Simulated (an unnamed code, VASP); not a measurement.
HfMoC2 in VASP and in the unnamed code

File INCAR:

```
PREC = Accurate
ENCUT = 520
EDIFF = 1E-6
ISMEAR = 0
SIGMA = 0.1
LREAL = F
LASPH = T
NELM = 60
ALGO = Fast
ISIF = 2
LWAVE = F
LCHARG = F
GGA = PE
NBANDS = 24
```

File KPOINTS:

```
Automatic mesh
0
Gamma
  12 12 10
```

Contents of POSCAR:

```
HfMoC2
1.0
    3.3234276061      0.0000000000      0.0000000000
    0.0000000000      3.3234276061      0.0000000000
    0.0000000000      0.0000000000      4.6920762413
Mo Hf C
1 1 2
Direct
    0.5000000000      0.5000000000      0.5000000000
    0.0000000000      0.0000000000      0.0000000000
    0.0000000000      0.0000000000      0.5000000000
    0.5000000000      0.5000000000      0.0000000000
```

Input for the unnamed code:

```yaml
crystal:
  lattice:
    - [3.3234276061, 0.0, 0.0]
    - [0.0, 3.3234276061, 0.0]
    - [0.0, 0.0, 4.6920762413]
  atoms:
    - { symbol: Mo, position: [0.5, 0.5, 0.5] }
    - { symbol: Hf, position: [0.0, 0.0, 0.0] }
    - { symbol: C, position: [0.0, 0.0, 0.5] }
    - { symbol: C, position: [0.5, 0.5, 0.0] }
basis:
  ecutwfc: 420
kpoints:
  mp_grid: { grid: [12, 12, 10] }
hamiltonian:
  xc: pbe
scf:
  occupations: { method: gaussian, width: 0.1 }
output:
  forces: true
  stress: true
  eigenvalues: true
```

Alike in both runs: task single point; functional PBE; k mesh 12 × 12 × 10; occupations gaussian, width 0.1 eV; no spin polarisation.

|  | VASP | unnamed code |
| --- | --- | --- |
| version | VASP 6.6.1 | unnamed code |
| potentials or method | VASP PAW PBE potentials, release 64 (Mo_sv, Hf_pv, C) | scalar-relativistic, plane waves, PAW |
| plane-wave cutoff (eV) | 520 | 420 |
| valence electrons in the cell | 32 | 48 |

VASP gave:

| Quantity | Value |
| --- | --- |
| gap on the k mesh at the Fermi level (eV) | none |
| pressure (GPa) | -27.7 |
| largest component of the traceless stress (GPa) | 0.38 |

Question: What did the unnamed code give for the same quantities?

Answer: gap on the k mesh at the Fermi level (eV): none; pressure (GPa): -27.4; largest component of the traceless stress (GPa): 0.42.

A gap of «none» marks a metal or a gap that the smearing closes. The two sets of potentials don't hold the same shells in valence.

Caveats: so large a pressure means that the cell lies far from this level's equilibrium, or that cutoff or potentials fall short (VASP). The runs have no spin-orbit coupling, so splittings on Hf are missing.

Cost of the runs:

|  | VASP | unnamed code |
| --- | --- | --- |
| wall time | not given | 14 s |
| run on | 1 core | 1 thread |
| processor | Intel Xeon 6975P-C (Granite Rapids) | not recorded |
| launch command | `mpirun -np 1 vasp_std > vasp.out` | `dft run input.yaml --threads 1 --pin off --max-ram 1331MiB --backend cpu --events-out ev --progress --plain --runs-dir out` |

Each run was timed once on a host shared with other jobs, which can slow it. A run may also have computed things that aren't shown. The unnamed code was a development build.
